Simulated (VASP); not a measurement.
# Hf2SnC under strain

How does the pressure of Hf2SnC answer to a change of volume? The bands are shown for each cell. All runs use PBEsol. Left out of this account: 1 further run (fields: a reference on another mesh). The start is a computed cell from the Materials Project.

Program: VASP 6.6.1. Level of theory: PBEsol; plane waves and PAW (Hf_pv, Sn_d, C). Results are calculated unless marked as measured.

Most raw output is cut from this account.

### 1. The structure

Symmetry: P6_3/mmc, No. 194, hexagonal system. Conventional cell: a = 3.327 Å, b = 3.327 Å, c = 14.416 Å, α = 90.00°, β = 90.00°, γ = 120.00°. Nearest to Hf lie 3 C at 2.27 Å and 3 Sn at 3.06 Å and 3 Hf at 3.10 Å. Nearest to Sn lie 6 Hf at 3.06 Å and 6 Sn at 3.33 Å. C has 6 Hf at 2.27 Å nearest. Farther neighbours are not listed.

As a file:

```xyz
8
Lattice="3.3268 0.0000 0.0000 -1.6634 2.8811 0.0000 0.0000 0.0000 14.4163" Properties=species:S:1:pos:R:3 pbc="T T T"
Hf    0.0000    1.9207    1.2166
Hf    1.6634    0.9604    8.4247
Hf    1.6634    0.9604   13.1997
Hf    0.0000    1.9207    5.9916
Sn    0.0000    1.9207   10.8122
Sn    1.6634    0.9604    3.6041
C     0.0000    0.0000    0.0000
C     0.0000    0.0000    7.2081
```

### 2. Bands, cell as listed

Levels along the symmetry lines show where the bands peak and cross; KPOINTS_OPT computes them in the converged potential. PBEsol restores the gradient expansion of exchange and is tuned for the cells of solids.

INCAR reads:

```
SYSTEM = Hf2SnC
PREC = Accurate
ENCUT = 520
EDIFF = 1E-06
NELM = 100
ISMEAR = -1
SIGMA = 0.05
LREAL = .FALSE.
ALGO = Normal
GGA = PS
NBANDS = 59
LASPH = .TRUE.
LORBIT = 11
LWAVE = .FALSE.
LCHARG = .FALSE.
KPAR = 8
```

POSCAR reads:

```
Hf2SnC
1.0
    3.3267918323      0.0000000000      0.0000000000
   -1.6633959161      2.8810862398      0.0000000000
    0.0000000000      0.0000000000     14.4162795200
Hf Sn C
4 2 2
Direct
    0.3333333300      0.6666666700      0.0843876500
    0.6666666700      0.3333333300      0.5843876500
    0.6666666700      0.3333333300      0.9156123500
    0.3333333300      0.6666666700      0.4156123500
    0.3333333300      0.6666666700      0.7500000000
    0.6666666700      0.3333333300      0.2500000000
    0.0000000000      0.0000000000      0.0000000000
    0.0000000000      0.0000000000      0.5000000000
```

KPOINTS reads:

```
Automatic mesh
0
Gamma
10 10 2
0 0 0
```

KPOINTS_OPT reads:

```
Line mode
12
Line-mode
Reciprocal
  0.00000000   0.00000000   0.00000000 GAMMA
  0.50000000   0.00000000   0.00000000 M

  0.50000000   0.00000000   0.00000000 M
  0.33333333   0.33333333   0.00000000 K

  0.33333333   0.33333333   0.00000000 K
  0.00000000   0.00000000   0.00000000 GAMMA

  0.00000000   0.00000000   0.00000000 GAMMA
  0.00000000   0.00000000   0.50000000 A

  0.00000000   0.00000000   0.50000000 A
  0.50000000   0.00000000   0.50000000 L

  0.50000000   0.00000000   0.50000000 L
  0.33333333   0.33333333   0.50000000 H

  0.33333333   0.33333333   0.50000000 H
  0.00000000   0.00000000   0.50000000 A

  0.50000000   0.00000000   0.50000000 L
  0.50000000   0.00000000   0.00000000 M

  0.33333333   0.33333333   0.00000000 K
  0.33333333   0.33333333   0.50000000 H
```

The projector-augmented-wave data sets are Hf_pv, Sn_d and C (PBE family, release 64).

Run with:

```console
> mpirun -np 8 vasp_std
```

Wall time 2.2 min (8 MPI ranks of Intel Xeon 6975P-C (Granite Rapids), shared host); peak memory 4.3 GiB.

Spin-orbit coupling is off here; with elements this heavy it splits and shifts levels by tenths of an eV or more. Harder data sets than Hf_pv exist (the GW ones), and pressures, volumes and forces can shift noticeably with them. The PAW data sets were made with PBE, which is usual practice but a small mismatch for other functionals. At this level the cell is under a tension of 2.9 GPa, so at these settings it is away from equilibrium.

Numbers from this step:

| Property | Result |
| --- | --- |
| SCF cycles | 15 |
| electrons | 76 |
| bands | 59 |
| irreducible k-points | 28 |
| symmetry operations | 24 |
| free energy (TOTEN) | -76.6763 eV |
| energy at zero smearing | -76.6665 eV |
| Fermi energy | 7.306 eV |
| pressure | -2.949 GPa |
| metallic | yes |

Electronic bands along the path, in eV, zero at the Fermi level; # counts the bands kept:

```
          point    #11    #12    #13    #14    #15    #16   #17   #18
              Γ   0.06   0.75   0.86   0.86   0.90   0.90  2.26  2.26
0.55 of the way  -1.53  -1.13  -1.11  -0.81   1.28   1.32  1.73  2.00
              M  -2.24  -2.08  -1.95  -1.93   1.24   1.51  2.15  2.34
0.45 of the way  -2.13  -2.11  -1.80  -1.31  -0.39   0.70  1.49  1.50
              K  -2.65  -2.46  -2.14  -2.14  -0.59   0.88  1.09  1.09
0.45 of the way  -1.82  -1.34  -0.69  -0.69   0.05   0.10  0.73  1.75
              Γ   0.06   0.75   0.86   0.86   0.90   0.90  2.26  2.26
0.45 of the way   0.17   0.69   0.87   0.87   0.90   0.90  2.30  2.30
              A   0.46   0.46   0.88   0.88   0.88   0.88  2.44  2.44
0.45 of the way  -0.91  -0.91  -0.32  -0.32   1.35   1.35  1.43  1.43
              L  -2.15  -2.15  -1.93  -1.93   1.77   1.77  1.78  1.78
0.45 of the way  -2.13  -2.13  -1.55  -1.55   0.12   0.12  1.53  1.53
              H  -2.73  -2.73  -2.08  -2.08   0.01   0.01  1.04  1.04
0.45 of the way  -1.62  -1.62  -0.53  -0.53  -0.16  -0.16  1.53  1.53
              A   0.46   0.46   0.88   0.88   0.88   0.88  2.44  2.44
      jump to L  -2.15  -2.15  -1.93  -1.93   1.77   1.77  1.78  1.78
0.45 of the way  -2.20  -2.10  -1.94  -1.93   1.42   1.60  2.00  2.14
              M  -2.24  -2.08  -1.95  -1.93   1.24   1.51  2.15  2.34
      jump to K  -2.65  -2.46  -2.14  -2.14  -0.59   0.88  1.09  1.09
0.45 of the way  -2.69  -2.53  -2.11  -2.11  -0.45   0.59  1.07  1.07
              H  -2.73  -2.73  -2.08  -2.08   0.01   0.01  1.04  1.04
```

Of the projections kept (Hf, Sn, C), the largest for each band there; the rest of the weight can lie on other orbitals:

```
point      #11      #12      #13      #14      #15      #16      #17      #18
    Γ  Hf 0.88  Hf 0.98  Hf 0.99  Hf 0.99  Hf 1.00  Hf 1.00  Hf 0.90  Hf 0.90
    M  Hf 0.62  Hf 0.56  Hf 0.98  Hf 0.92  Hf 0.80  Hf 0.53  Sn 0.55  Hf 0.71
    K  Sn 0.51  Hf 0.41  Hf 0.62  Hf 0.62  Hf 0.94  Hf 0.82  Hf 0.79  Hf 0.79
    Γ  Hf 0.88  Hf 0.98  Hf 0.99  Hf 0.99  Hf 1.00  Hf 1.00  Hf 0.90  Hf 0.90
    A  Hf 0.93  Hf 0.93  Hf 0.99  Hf 0.99  Hf 0.99  Hf 0.99  Hf 0.93  Hf 0.93
    L  Hf 0.60  Hf 0.60  Hf 0.94  Hf 0.94  Hf 0.75  Hf 0.75  Hf 0.48  Hf 0.48
```

Force by atom:

```
atom  x (eV/Å)  y (eV/Å)  z (eV/Å)    size
 Hf1    0.0000    0.0000   -0.0881  0.0881
 Hf2    0.0000    0.0000   -0.0881  0.0881
 Hf3    0.0000    0.0000    0.0881  0.0881
 Hf4    0.0000    0.0000    0.0881  0.0881
 Sn5    0.0000    0.0000    0.0000  0.0000
 Sn6    0.0000    0.0000    0.0000  0.0000
  C7    0.0000    0.0000    0.0000  0.0000
  C8    0.0000    0.0000    0.0000  0.0000
```

There is no gap at this level.

### 3. Bands, volume times 1.04

The cell is expanded evenly, with fractional positions held.

INCAR is that of step 2.

Changes to POSCAR since step 2:

```diff
@@ -2,5 +2,5 @@
 1.0
-    3.3267918323      0.0000000000      0.0000000000
-   -1.6633959161      2.8810862398      0.0000000000
-    0.0000000000      0.0000000000     14.4162795200
+    3.3705704294      0.0000000000      0.0000000000
+   -1.6852852147      2.9189996171      0.0000000000
+    0.0000000000      0.0000000000     14.6059891638
 Hf Sn C
```

KPOINTS is that of step 2.

KPOINTS_OPT is that of step 2.

Run with:

```console
> mpirun -np 8 vasp_std
```

Run time: 2 min. Hardware: 8 MPI ranks; peak memory 4.4 GiB; 13 min of CPU time.

Numbers from this step:

| Property | Result |
| --- | --- |
| free energy (TOTEN) | -76.4754 eV |
| energy at zero smearing | -76.4648 eV |
| Fermi energy | 6.957 eV |
| pressure | -8.603 GPa |

The electronic bands at the labelled points (eV, zero at the Fermi level; # counts the bands kept):

```
          point    #11    #12    #13    #14    #15    #16   #17   #18
              Γ   0.02   0.73   0.83   0.83   0.87   0.87  2.15  2.15
0.55 of the way  -1.49  -1.11  -1.06  -0.77   1.23   1.27  1.65  1.91
              M  -2.23  -2.07  -1.87  -1.83   1.15   1.45  2.05  2.21
0.45 of the way  -2.12  -2.09  -1.72  -1.24  -0.39   0.64  1.41  1.43
              K  -2.61  -2.38  -2.11  -2.11  -0.56   0.86  1.01  1.01
0.45 of the way  -1.77  -1.32  -0.66  -0.66   0.03   0.11  0.67  1.68
              Γ   0.02   0.73   0.83   0.83   0.87   0.87  2.15  2.15
0.45 of the way   0.14   0.66   0.84   0.84   0.87   0.87  2.19  2.19
              A   0.43   0.43   0.85   0.85   0.85   0.85  2.32  2.32
0.45 of the way  -0.88  -0.88  -0.30  -0.30   1.29   1.29  1.37  1.37
              L  -2.14  -2.14  -1.84  -1.84   1.66   1.66  1.69  1.69
0.45 of the way  -2.11  -2.11  -1.49  -1.49   0.10   0.10  1.44  1.44
              H  -2.66  -2.66  -2.06  -2.06   0.02   0.02  0.97  0.97
0.45 of the way  -1.58  -1.58  -0.50  -0.50  -0.17  -0.17  1.47  1.47
              A   0.43   0.43   0.85   0.85   0.85   0.85  2.32  2.32
      jump to L  -2.14  -2.14  -1.84  -1.84   1.66   1.66  1.69  1.69
0.45 of the way  -2.19  -2.09  -1.86  -1.83   1.32   1.52  1.90  2.01
              M  -2.23  -2.07  -1.87  -1.83   1.15   1.45  2.05  2.21
      jump to K  -2.61  -2.38  -2.11  -2.11  -0.56   0.86  1.01  1.01
0.45 of the way  -2.64  -2.46  -2.09  -2.09  -0.42   0.58  1.00  1.00
              H  -2.66  -2.66  -2.06  -2.06   0.02   0.02  0.97  0.97
```

Of the projections kept (Hf, Sn, C), the largest for each band there; the rest of the weight can lie on other orbitals:

```
point      #11      #12      #13      #14      #15      #16      #17      #18
    Γ  Hf 0.87  Hf 0.98  Hf 0.99  Hf 0.99  Hf 1.00  Hf 1.00  Hf 0.90  Hf 0.90
    M  Hf 0.61  Hf 0.56  Hf 0.98  Hf 0.93  Hf 0.81  Hf 0.54  Sn 0.55  Hf 0.72
    K  Sn 0.52  Hf 0.40  Hf 0.62  Hf 0.62  Hf 0.94  Hf 0.83  Hf 0.80  Hf 0.80
    Γ  Hf 0.87  Hf 0.98  Hf 0.99  Hf 0.99  Hf 1.00  Hf 1.00  Hf 0.90  Hf 0.90
    A  Hf 0.93  Hf 0.93  Hf 0.99  Hf 0.99  Hf 0.99  Hf 0.99  Hf 0.93  Hf 0.93
    L  Hf 0.59  Hf 0.59  Hf 0.95  Hf 0.95  Hf 0.76  Hf 0.76  Hf 0.49  Hf 0.49
```

Force by atom:

```
atom  x (eV/Å)  y (eV/Å)  z (eV/Å)   size
 Hf1     0.000     0.000    -0.422  0.422
 Hf2     0.000     0.000    -0.422  0.422
 Hf3     0.000     0.000     0.422  0.422
 Hf4     0.000     0.000     0.422  0.422
 Sn5     0.000     0.000     0.000  0.000
 Sn6     0.000     0.000     0.000  0.000
  C7     0.000     0.000     0.000  0.000
  C8     0.000     0.000     0.000  0.000
```

 The pressure is -8.60 GPa.

For the pressure, step 2 gave -2.95 GPa; this run, with cell volume +4.0 %, gives -8.60 GPa.

### 4. Bands, volume times 1.08

INCAR is that of step 3.

Changes to POSCAR since step 3:

```diff
@@ -2,5 +2,5 @@
 1.0
-    3.3705704294      0.0000000000      0.0000000000
-   -1.6852852147      2.9189996171      0.0000000000
-    0.0000000000      0.0000000000     14.6059891638
+    3.4132404077      0.0000000000      0.0000000000
+   -1.7066202038      2.9559529022      0.0000000000
+    0.0000000000      0.0000000000     14.7908947319
 Hf Sn C
```

KPOINTS is that of step 3.

KPOINTS_OPT is that of step 3.

Run with:

```console
> mpirun -np 8 vasp_std
```

The job ended after 2.1 min (8 MPI ranks; peak memory 4.5 GiB; 14 min of CPU time).

This step gave:

```yaml
free_energy_toten: -76.0987 eV
energy_at_zero_smearing: -76.0874 eV
fermi_energy: 6.629 eV
pressure: -13.17 GPa
```

Electronic bands along the path, in eV, zero at the Fermi level; # counts the bands kept:

```
          point    #11    #12    #13    #14    #15   #16   #17   #18
              Γ  -0.02   0.70   0.80   0.80   0.85  0.85  2.06  2.06
0.45 of the way  -0.96  -0.69  -0.34  -0.31   1.05  1.16  1.57  1.61
              M  -2.22  -2.05  -1.79  -1.75   1.06  1.39  1.95  2.10
0.45 of the way  -2.10  -2.06  -1.65  -1.18  -0.38  0.58  1.33  1.38
              K  -2.56  -2.31  -2.07  -2.07  -0.53  0.84  0.95  0.95
0.55 of the way  -1.25  -0.66  -0.56  -0.28   0.42  0.43  1.35  1.42
              Γ  -0.02   0.70   0.80   0.80   0.85  0.85  2.06  2.06
0.55 of the way   0.15   0.61   0.81   0.81   0.84  0.84  2.11  2.11
              A   0.41   0.41   0.83   0.83   0.83  0.83  2.22  2.22
0.45 of the way  -0.85  -0.85  -0.29  -0.29   1.24  1.24  1.32  1.32
              L  -2.12  -2.12  -1.76  -1.76   1.56  1.56  1.62  1.62
0.45 of the way  -2.09  -2.09  -1.43  -1.43   0.09  0.09  1.36  1.36
              H  -2.59  -2.59  -2.03  -2.03   0.03  0.03  0.91  0.91
0.55 of the way  -1.09  -1.09  -0.03  -0.03   0.08  0.08  1.57  1.57
              A   0.41   0.41   0.83   0.83   0.83  0.83  2.22  2.22
      jump to L  -2.12  -2.12  -1.76  -1.76   1.56  1.56  1.62  1.62
0.55 of the way  -2.19  -2.07  -1.78  -1.75   1.18  1.44  1.86  1.96
              M  -2.22  -2.05  -1.79  -1.75   1.06  1.39  1.95  2.10
      jump to K  -2.56  -2.31  -2.07  -2.07  -0.53  0.84  0.95  0.95
0.55 of the way  -2.59  -2.41  -2.05  -2.05  -0.34  0.49  0.92  0.92
              H  -2.59  -2.59  -2.03  -2.03   0.03  0.03  0.91  0.91
```

Of the projections kept (Hf, Sn, C), the largest for each band there; the rest of the weight can lie on other orbitals:

```
point      #11      #12      #13      #14      #15      #16      #17      #18
    Γ  Hf 0.86  Hf 0.98  Hf 0.99  Hf 0.99  Hf 1.00  Hf 1.00  Hf 0.91  Hf 0.91
    M  Hf 0.60  Hf 0.55  Hf 0.98  Hf 0.94  Hf 0.82  Hf 0.54  Sn 0.55  Hf 0.73
    K  Sn 0.53  Hf 0.39  Hf 0.62  Hf 0.62  Hf 0.94  Hf 0.84  Hf 0.80  Hf 0.80
    Γ  Hf 0.86  Hf 0.98  Hf 0.99  Hf 0.99  Hf 1.00  Hf 1.00  Hf 0.91  Hf 0.91
    A  Hf 0.93  Hf 0.93  Hf 0.99  Hf 0.99  Hf 0.99  Hf 0.99  Hf 0.93  Hf 0.93
    L  Hf 0.58  Hf 0.58  Hf 0.95  Hf 0.95  Hf 0.77  Hf 0.77  Hf 0.49  Hf 0.49
```

Force by atom:

```
atom  x (eV/Å)  y (eV/Å)  z (eV/Å)   size
 Hf1     0.000     0.000    -0.711  0.711
 Hf2     0.000     0.000    -0.711  0.711
 Hf3     0.000     0.000     0.711  0.711
 Hf4     0.000     0.000     0.711  0.711
 Sn5     0.000     0.000     0.000  0.000
 Sn6     0.000     0.000     0.000  0.000
  C7     0.000     0.000     0.000  0.000
  C8     0.000     0.000     0.000  0.000
```

 The pressure is -13.17 GPa.

For the pressure, step 2 gave -2.95 GPa; this run, with cell volume +8.0 %, gives -13.2 GPa.

### 5. Bands, sheared, principal strains -2.1, -0.2, +2.4 %

The cell is sheared at fixed volume, which lowers its symmetry.

INCAR is that of step 4.

Changes to POSCAR since step 4:

```diff
@@ -2,5 +2,5 @@
 1.0
-    3.4132404077      0.0000000000      0.0000000000
-   -1.7066202038      2.9559529022      0.0000000000
-    0.0000000000      0.0000000000     14.7908947319
+    3.4020220000     -0.0244670000      0.0036080000
+   -1.7222000000      2.8404060000      0.0115620000
+    0.0156340000      0.0668780000     14.3623530000
 Hf Sn C
```

KPOINTS is that of step 4.

KPOINTS_OPT reads:

```
Line mode
12
Line-mode
Reciprocal
 -0.50000000   0.50000000   0.00000000 X
  0.00000000   0.00000000   0.00000000 GAMMA

  0.00000000   0.00000000   0.00000000 GAMMA
  0.00000000   0.00000000   0.50000000 Y

 -0.50000000   0.50000000   0.50000000 L
  0.00000000   0.00000000   0.00000000 GAMMA

  0.00000000   0.00000000   0.00000000 GAMMA
  0.50000000   0.00000000   0.00000000 Z

  0.00000000   0.50000000   0.00000000 N
  0.00000000   0.00000000   0.00000000 GAMMA

  0.00000000   0.00000000   0.00000000 GAMMA
  0.50000000   0.00000000   0.50000000 M

  0.00000000   0.50000000   0.50000000 R
  0.00000000   0.00000000   0.00000000 GAMMA
```

Run with:

```console
> mpirun -np 8 vasp_std
```

Wall time 3.1 min (8 MPI ranks); peak memory 9.2 GiB.

The path and its labels are those of the sheared lattice, so a letter need not mean the same point as in the unstrained cell.

Numbers from this step:

| Item | Value |
| --- | --- |
| irreducible k-points | 104 |
| symmetry operations | 2 |
| free energy (TOTEN) | -76.5800 eV |
| energy at zero smearing | -76.5698 eV |
| Fermi energy | 7.310 eV |
| pressure | -2.703 GPa |

The electronic bands at the labelled points (eV, zero at the Fermi level; # counts the bands kept):

```
          point    #10    #11    #12    #13    #14   #15   #16   #17
              X  -2.82  -2.36  -2.20  -1.96  -1.93  1.22  1.80  2.22
0.55 of the way  -2.19  -1.13  -0.83  -0.54  -0.44  1.13  1.39  1.68
              Γ  -2.51   0.10   0.54   0.60   0.79  1.12  1.16  2.08
0.55 of the way  -2.72   0.26   0.55   0.59   0.70  1.13  1.15  2.14
              Y  -2.96   0.50   0.50   0.57   0.58  1.14  1.14  2.25
      jump to L  -2.84  -2.27  -2.26  -1.95  -1.94  1.71  1.71  2.05
0.45 of the way  -2.25  -1.61  -1.42  -1.06  -0.93  1.31  1.48  1.57
              Γ  -2.51   0.10   0.54   0.60   0.79  1.12  1.16  2.08
0.55 of the way  -2.10  -1.56  -1.19  -1.12  -0.83  1.26  1.31  1.71
              Z  -2.94  -2.27  -2.10  -1.95  -1.92  1.25  1.56  2.17
      jump to N  -3.06  -2.12  -1.95  -1.92  -1.89  1.08  1.31  1.69
0.55 of the way  -2.08  -0.96  -0.72  -0.23  -0.17  0.99  1.13  1.50
              Γ  -2.51   0.10   0.54   0.60   0.79  1.12  1.16  2.08
0.55 of the way  -2.22  -1.51  -1.32  -0.99  -0.85  1.31  1.36  1.55
              M  -2.95  -2.18  -2.17  -1.94  -1.92  1.76  1.77  1.82
      jump to R  -3.12  -2.03  -2.03  -1.90  -1.89  1.33  1.34  1.87
0.55 of the way  -2.16  -0.93  -0.76  -0.21  -0.17  1.03  1.20  1.38
              Γ  -2.51   0.10   0.54   0.60   0.79  1.12  1.16  2.08
```

Of the projections kept (Hf, Sn, C), the largest for each band there; the rest of the weight can lie on other orbitals:

```
point      #10      #11      #12      #13      #14      #15      #16      #17
    X  Hf 0.58  Hf 0.60  Hf 0.56  Hf 0.98  Hf 0.94  Hf 0.80  Hf 0.57  Hf 0.71
    Γ  Hf 0.51  Hf 0.88  Hf 0.98  Hf 1.00  Hf 0.98  Hf 0.99  Hf 1.00  Hf 0.89
    Y  Hf 0.57  Hf 0.93  Hf 0.94  Hf 0.99  Hf 0.99  Hf 0.99  Hf 0.99  Hf 0.93
    L  Hf 0.58  Hf 0.58  Hf 0.58  Hf 0.95  Hf 0.96  Hf 0.75  Hf 0.75  Hf 0.52
    Γ  Hf 0.51  Hf 0.88  Hf 0.98  Hf 1.00  Hf 0.98  Hf 0.99  Hf 1.00  Hf 0.89
    Z  Hf 0.58  Hf 0.61  Hf 0.56  Hf 0.97  Hf 0.94  Hf 0.80  Hf 0.54  Sn 0.51
```

Force by atom:

```
atom  x (eV/Å)  y (eV/Å)  z (eV/Å)   size
 Hf1    -0.024    -0.054    -0.074  0.095
 Hf2    -0.016    -0.132    -0.070  0.150
 Hf3     0.024     0.054     0.074  0.095
 Hf4     0.016     0.132     0.070  0.150
 Sn5     0.028    -0.088     0.009  0.093
 Sn6    -0.028     0.088    -0.009  0.093
  C7     0.000     0.000     0.000  0.000
  C8     0.000     0.000     0.000  0.000
```

 The pressure is -2.70 GPa, and the symmetry operations fall from 24 to 2.

[end of part 1 of 2]

[Lines on the potential files, build, host, timing and source positions are cut from VASP's logs without a mark.]

[Logs are printed without paths, hosts, clocks, repeated set-up lines and the standing remarks that a program may print on its own settings, such as how far it seeks lower states.]

[Hosts, paths, dates, database ids (printed as entryN), source tags and the programs' standing remarks are cut or masked in the printed files.]

[A measured line is paired with the nearest computed mode of its activity, which favours agreement.]

[In band tables of VASP the shares of atoms and orbitals are scaled to a sum of 1 inside the atoms' spheres.]
